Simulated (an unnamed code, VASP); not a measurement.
# Si24O47 (V_O) in two plane-wave programs, part 3 of 3

Wanted: the spread between two codes on one cell, functional and k mesh. Of the first pair: The structure shown is the start of the unnamed-code relaxation below; VASP solves that cell, so the two are compared at the walk's first step.

VASP 6.6.1 and the unnamed code.

So far. Step 3 (VASP: single point, PBEsol, start cell, pair 1): The run ends at a pressure of 0.06 GPa, with forces up to 5.2 eV/Å. Step 6 (VASP: single point, PBEsol, relaxed atoms in a fixed …): The run ends at a pressure of -1.03 GPa, with forces up to 0.090 eV/Å.

### 8. The unnamed code: relaxation, PBEsol

Level of this step: the unnamed code beside VASP: Kohn-Sham DFT, plane waves, PBEsol (unnamed code).

The two programs are compared at the cell with which this relaxation starts, whose forces are those of its first step.

The structure compared here is the start of the unnamed-code relaxation; VASP solves that cell, so the two are compared at the walk's first step.

File input.yaml:

```yaml
crystal:
  lattice:
    - [4.94798667, 0.0, 0.0]
    - [-2.47399333, 4.28508215, 0.0]
    - [0.0, 0.0, 5.44123921]
  atoms:
    - { symbol: Si, position: [0.0, 0.47037431, 0.33333333] }
    - { symbol: Si, position: [0.52962569, 0.52962569, 0.0] }
    - { symbol: Si, position: [0.47037431, 0.0, 0.66666667] }
    - { symbol: O, position: [0.1456078, 0.73306497, 0.54780649] }
    - { symbol: O, position: [0.58745717, 0.8543922, 0.88113982] }
    - { symbol: O, position: [0.26693503, 0.41254283, 0.21447315] }
    - { symbol: O, position: [0.41254283, 0.26693503, 0.78552685] }
    - { symbol: O, position: [0.8543922, 0.58745717, 0.11886018] }
    - { symbol: O, position: [0.73306497, 0.1456078, 0.45219351] }
  supercell: [2, 2, 2]
  defects: [{ vacancy: 4 }]
total_charge: -1
basis:
  ecutwfc: 420
  xc_grid: 2
hamiltonian:
  xc: pbesol
kpoints:
  mp_grid: { grid: [1, 1, 1], shift: [0.25, 0.25, 0.25] }
magnetization:
  spin_polarized: true
  initial_magnetization: 1
  spin_locking: { lock_magnetization: hard }
scf:
  occupations: { method: fixed }
  max_iter: 80
output:
  forces: true
  charged_corrections: { epsilon: [2.49, 2.49, 2.52], static_epsilon: [4.62, 4.62, 4.85] }
relax:
  f_tol: 0.02
  max_steps: 80
  random_displacement: { amplitude: 0.05, seed: 6568 }
checkpoint:
  write: "../qm1_M1.relax.run"
  compress: false
  write_wavefunctions: true
  write_every: 100000
```

On the command line:

```
dft run input.yaml --threads 8 --pin off --max-ram 22609MiB --backend cpu --events-out ev --progress --plain --runs-dir out
```

Numbers of over 12 decimals in the logs are rounded to 6 here.

What it wrote:

```text
[...]
Crystal: 71 atoms, lattice volume = 922.944 Å³
Basis set: ecut = 420 eV, 18049 PW (Γ), exchange–correlation on 144×144×150 points (8 copies of the dense FFT grid, shifted against one another)
Bands: 261, of which v1, the nominal top of the filled ones, is band 190 counted from 1 (189 counted from 0)
Symmetry: 1 space group operations
k-points: 1
[...]
Starting moments: Σ|m| = 1 μB on 71 of 71 sites
[...]
- { symbol: Si, position: [0.00452841, 0.741108, 0.163252] }
    - { symbol: Si, position: [0.273445, 0.772137, -0.0038558] }
[...]
- { symbol: Si, position: [0.741230, 0.504753, 0.331100] }
[...]
- { symbol: Si, position: [0.502764, 0.740326, 0.671248] }
    - { symbol: Si, position: [0.766427, 0.767757, 0.499789] }
    - { symbol: Si, position: [0.733619, 0.501128, 0.832375] }
[...]
- { symbol: O, position: [0.635014, 0.712474, 0.607230] }
    - { symbol: O, position: [0.705452, 0.635816, 0.891076] }
    - { symbol: O, position: [0.927426, 0.793666, 0.559454] }
    - { symbol: O, position: [0.865597, 0.572585, 0.725490] }
```

Wall time 3.7 min (8 threads of Arm Neoverse V2, shared host); peak memory 2.7 GiB.

### 9. VASP: single point, PBEsol, start cell, pair 3

The same cell, functional and mesh now go to VASP, with its own data sets.

File INCAR:

```
SYSTEM = Si24O47
PREC = Accurate
ENCUT = 520
EDIFF = 1E-06
NELM = 200
ISMEAR = 0
SIGMA = 0.01
LREAL = Auto
ALGO = Normal
GGA = PS
NELECT = 379
NBANDS = 240
ISPIN = 2
MAGMOM = 0 0 0 -0 0.05 0 0 -0 0.06 0 0 0 0 -0 0 0 0 0 0 -0 0 0 0 0 0.01 0 0 0 0 0 0 0.05 0 0 0 0 0 0 0.01 0 0.05 0 0 0 0 0 0 0 0 0 0 -0 0 -0 0 0 0 0 0 0 0 0 0 0 0 0 0 0 0 0 0
LORBIT = 11
LWAVE = .FALSE.
LCHARG = .FALSE.
ISIF = 2
ISYM = 0
NUPDOWN = 1
LASPH = .TRUE.
GGA_COMPAT = .FALSE.
NCORE = 2
```

File POSCAR:

```
Si24O47
1.0
    9.8959733380      0.0000000000      0.0000000000
   -4.9479866690      8.5701643059      0.0000000000
    0.0000000000      0.0000000000     10.8824784213
Si O
24 47
Direct
    0.9998322656      0.2343838377      0.1621208820
    0.2691385352      0.2692541143      0.0022831196
    0.2401678942      0.0001366368      0.3322641093
    0.9961089811      0.2354488115      0.6694400593
    0.2596556648      0.2626457230      0.4978844699
    0.2388297944      0.0046247655      0.8358595026
    0.9997124291      0.7332831409      0.1709673962
    0.2660490622      0.7674859857      0.9959171065
    0.2327078009      0.4942705704      0.3341260933
    0.0050994353      0.7398326069      0.6655044669
    0.2626687950      0.7593980428      0.5016320537
    0.2363880875      0.5053166830      0.8319831797
    0.4954750086      0.2308499498      0.1688692528
    0.7662516087      0.2695667105      0.0025231385
    0.7388640926      0.0003927579      0.3366495074
    0.4974749985      0.2374057168      0.6693378767
    0.7652976814      0.2691042923      0.4972783580
    0.7381225118      0.0045710909      0.8305402180
    0.4996615565      0.7375495702      0.1626994267
    0.7640662188      0.7594818218      0.9993372833
    0.7351664026      0.5027701741      0.3371695176
    0.5031956598      0.7353560300      0.6630489601
    0.7692226484      0.7643156848      0.5017355228
    0.7391258328      0.4983139001      0.8339962322
    0.0696302437      0.3682461488      0.2763230841
    0.1298829542      0.2035379880      0.1107592364
    0.2119870105      0.1366747425      0.3918980433
    0.4229399666      0.2906167153      0.0624425773
    0.3718684063      0.0737449105      0.2270898139
    0.0709475277      0.3703366571      0.7732297437
    0.2933097700      0.4227836096      0.9430983093
    0.1391790086      0.2088766255      0.6081457499
    0.2111581975      0.1341880924      0.8947243103
    0.4244263650      0.2919439944      0.5554027094
    0.3623214145      0.0687528242      0.7234544095
    0.0718386153      0.8636892755      0.2778936822
    0.2924225302      0.9251046674      0.4362872883
    0.1312213602      0.7008190025      0.1056611330
    0.2080580041      0.6369446145      0.3890743300
    0.4318907425      0.7981515588      0.0574608077
    0.3685748252      0.5753379777      0.2220187265
    0.0743981342      0.8683663153      0.7695852614
    0.2901822030      0.9285120700      0.9428976197
    0.1362527379      0.7041058706      0.6096510136
    0.2084519888      0.6347744111      0.8970203865
    0.4263242715      0.7883935195      0.5585407813
    0.3614345912      0.5683232930      0.7274774820
    0.5757446043      0.3637043455      0.2745870825
    0.7954906661      0.4266465460      0.4363875412
    0.6391665164      0.2098768397      0.1079394743
    0.7094971911      0.1392542730      0.3932641843
    0.9304361579      0.2911865993      0.0599547249
    0.8690446015      0.0757480227      0.2299489972
    0.5728866426      0.3620852401      0.7717949602
    0.7891008032      0.4226257363      0.9424717976
    0.6296168335      0.2064458669      0.6043611341
    0.7100862624      0.1342775890      0.8960933918
    0.9221303293      0.2922399047      0.5615020553
    0.8697412833      0.0786260305      0.7259786506
    0.5747012338      0.8661761589      0.2697236683
    0.7956881674      0.9300372450      0.4365870362
    0.6354983715      0.7114960440      0.1092117029
    0.7100871369      0.6377507834      0.3900405621
    0.9319704116      0.7932127970      0.0594973842
    0.8715344732      0.5778794692      0.2264306810
    0.5714032866      0.8663090619      0.7694642411
    0.7965114034      0.9277235204      0.9366088868
    0.6341728030      0.7116268466      0.6069127587
    0.7021944188      0.6337341743      0.8902322270
    0.9221542539      0.7918333602      0.5616707668
    0.8707066717      0.5740193332      0.7292073269
```

File KPOINTS:

```
Points of the shifted mesh
1
Reciprocal
 0.2500000000  0.2500000000  0.2500000000 1
```

Potentials, in the order of the species: Si and O (PBE family, release 64).

On the command line:

```
mpirun -np 8 vasp_std
```

What it wrote:

```text
[... set-up lines as in an earlier step ...]
 entering main loop
       N       E                     dE             d eps       ncg     rms          rms(c)
DAV:   1     0.243351525020E+04    0.24335E+04   -0.19831E+05   976   0.146E+03
DAV:   2    -0.435272350763E+03   -0.28688E+04   -0.28063E+04  1144   0.338E+02
DAV:   3    -0.637694061945E+03   -0.20242E+03   -0.20130E+03  1144   0.951E+01
DAV:   4    -0.641235537242E+03   -0.35415E+01   -0.35254E+01  1176   0.130E+01
DAV:   5    -0.641312767888E+03   -0.77231E-01   -0.77070E-01  1152   0.179E+00BRMIX: very serious problems
 the old and the new charge density differ
 old charge density:   378.00000 new  379.00000
    0.698E+01
DAV:   6    -0.571800919169E+03    0.69512E+02   -0.29381E+02  1088   0.334E+01    0.337E+01
DAV:   7    -0.571140861569E+03    0.66006E+00   -0.84768E+00  1184   0.582E+00    0.124E+01
DAV:   8    -0.570960007629E+03    0.18085E+00   -0.14135E+00  1136   0.208E+00    0.509E+00
DAV:   9    -0.570834890041E+03    0.12512E+00   -0.92642E-01  1128   0.188E+00    0.333E+00
[...]
DAV:  20    -0.570931391184E+03    0.91315E-05   -0.61413E-05  1184   0.260E-02    0.184E-02
DAV:  21    -0.570931392051E+03   -0.86700E-06   -0.52193E-05  1168   0.135E-02    0.122E-02
DAV:  22    -0.570931392353E+03   -0.30169E-06   -0.18904E-06   784   0.365E-03
   1 F= -.57093139E+03 E0= -.57093129E+03  d E =-.211700E-03  mag=     1.0000
```

From OUTCAR (step 9):

```text
  Total       22.4790766     28.0919124     29.5445233     -3.4659425     -2.1867061      1.3943402
  in kB       39.0223636     48.7659184     51.2875662     -6.0166736     -3.7959940      2.4204932
  external PRESSURE =      46.3586161 kB  Pullay stress =       0.0000000 kB

 POSITION                                       TOTAL-FORCE (eV/Angst)
 -----------------------------------------------------------------------------------
      8.73459      2.00871      1.76428        -0.102748      0.297622      4.422544
      1.33112      2.30755      0.02485        -1.809198     -2.644161      0.622323
      2.37602      0.00117      3.61586        -2.049295      0.106062      0.404468
      8.69247      2.01784      7.28517         2.651517      1.956418     -2.485766
      1.26998      2.25092      5.41822        -0.573852      3.647521     -1.681699
      2.34057      0.03964      9.09622        -0.581402     -1.412848     -1.692516
      6.26485      6.28436      1.86055         1.586454      1.878969     -1.731390
     -1.16470      6.57748     10.83805         0.274355      0.198116      3.479217
     -0.14277      4.23598      3.63612         2.768167      0.420594      1.860106
     -3.61022      6.34049      7.24234        -0.029682     -1.411527      0.187589
     -1.15813      6.50817      5.45900         0.382947      1.098524     -2.176683
     -0.16101      4.33065      9.05404         0.000058     -2.320514      1.677881
      3.76097      1.97842      1.83772         2.194660      2.169968     -0.809873
      6.24899      2.31023      0.02746         2.268953     -2.354855      0.285618
[...]
-----------------------------------------------------------------------------------
    total drift:                               -0.007651      0.011980     -0.005003

  FREE ENERGIE OF THE ION-ELECTRON SYSTEM (eV)
  ---------------------------------------------------
  free  energy   TOTEN  =      -570.9313923527 eV

  energy  without entropy=     -570.9311806524  energy(sigma->0) =     -570.93128650

 magnetization (x)
# of ion       s       p       d       tot
------------------------------------------
    1       -0.000   0.001   0.000   0.001
    2        0.001   0.000   0.000   0.001
    3        0.007   0.002   0.000   0.010
    4        0.002   0.001   0.000   0.003
    5        0.060   0.048   0.000   0.107
    6        0.002   0.000   0.000   0.002
    7        0.002   0.000   0.000   0.003
    8        0.001   0.000   0.000   0.002
    9        0.054   0.038   0.000   0.092
   10        0.004   0.001   0.000   0.005
   11        0.004   0.001   0.000   0.005
   12        0.001   0.000   0.000   0.001
   13        0.001   0.000   0.000   0.001
[...]
--------------------------------------------------
tot          0.291   0.164   0.000   0.455

[... 2 parts as in an earlier step ...]

[... 1 further part left out ...]
[key lines of the parts left out:]
E-fermi :   3.7846
```

The run ends at a pressure of 4.64 GPa, with forces up to 4.4 eV/Å.

### 10. Differences

Forces on 8 of the 71 atoms, those with the largest forces and the largest differences (eV/Å; atoms numbered as in POSCAR):

| atom | unnamed code x, y, z | VASP x, y, z |
| --- | --- | --- |
| Si1 | -0.101, 0.287, 4.343 | -0.103, 0.298, 4.423 |
| Si4 | 2.581, 1.947, -2.439 | 2.652, 1.956, -2.486 |
| Si5 | -0.540, 3.511, -1.615 | -0.574, 3.648, -1.682 |
| Si9 | 2.684, 0.421, 1.778 | 2.768, 0.421, 1.860 |
| Si15 | -2.824, 0.895, -2.635 | -2.896, 0.909, -2.659 |
| Si16 | -0.132, -2.089, -3.587 | -0.151, -2.127, -3.631 |
| O32 | -3.044, -0.834, 2.681 | -3.107, -0.874, 2.766 |
| O61 | 2.130, -2.371, 2.968 | 2.172, -2.413, 3.032 |

The forces differ by 36 meV/Å r.m.s., which is 2.4 % of the r.m.s. force of 1.463 eV/Å (both taken over all components). Moments aren't recorded for both runs of this pair, so they may hold unlike magnetic states. The cell carries a charge of -1 e against a uniform background, so its pressure also hangs on how the neutralising background is counted, and in a defect's cell a gap may be the spacing between its levels.

### 11. Outcome

- r.m.s. force difference (single point, PBEsol, start cell, pair 1): 2.1 % of the r.m.s. force
- r.m.s. force difference (single point, PBEsol, relaxed atoms in a fixed cell, pair 2): 18 meV/Å
- r.m.s. force difference (single point, PBEsol, start cell, pair 3): 2.4 % of the r.m.s. force

**Reading.** The r.m.s. force difference is 18 meV/Å (single point, PBEsol, relaxed atoms in a fixed cell, pair 2), beyond the 12 meV/Å picked in this series as the mark of a large difference. What causes the difference of the single point, PBEsol, relaxed atoms in a fixed cell, pair 2 pair stays open here. 1 further pair of this series is not shown here. Such differences can come from data sets, numerical settings and the points named under the comparisons, not from the functional's error against experiment.

[Lines on the potential files, build, host, timing and source positions are cut from VASP's logs without a mark.]

[Logs are printed without paths, hosts, clocks, repeated set-up lines and the standing remarks that a program may print on its own settings, such as how far it seeks lower states.]

[Hosts, paths, dates, database ids (printed as entryN), source tags and the programs' standing remarks are cut or masked in the printed files.]

[VASP runs that did not converge can be left out without a line of their own.]
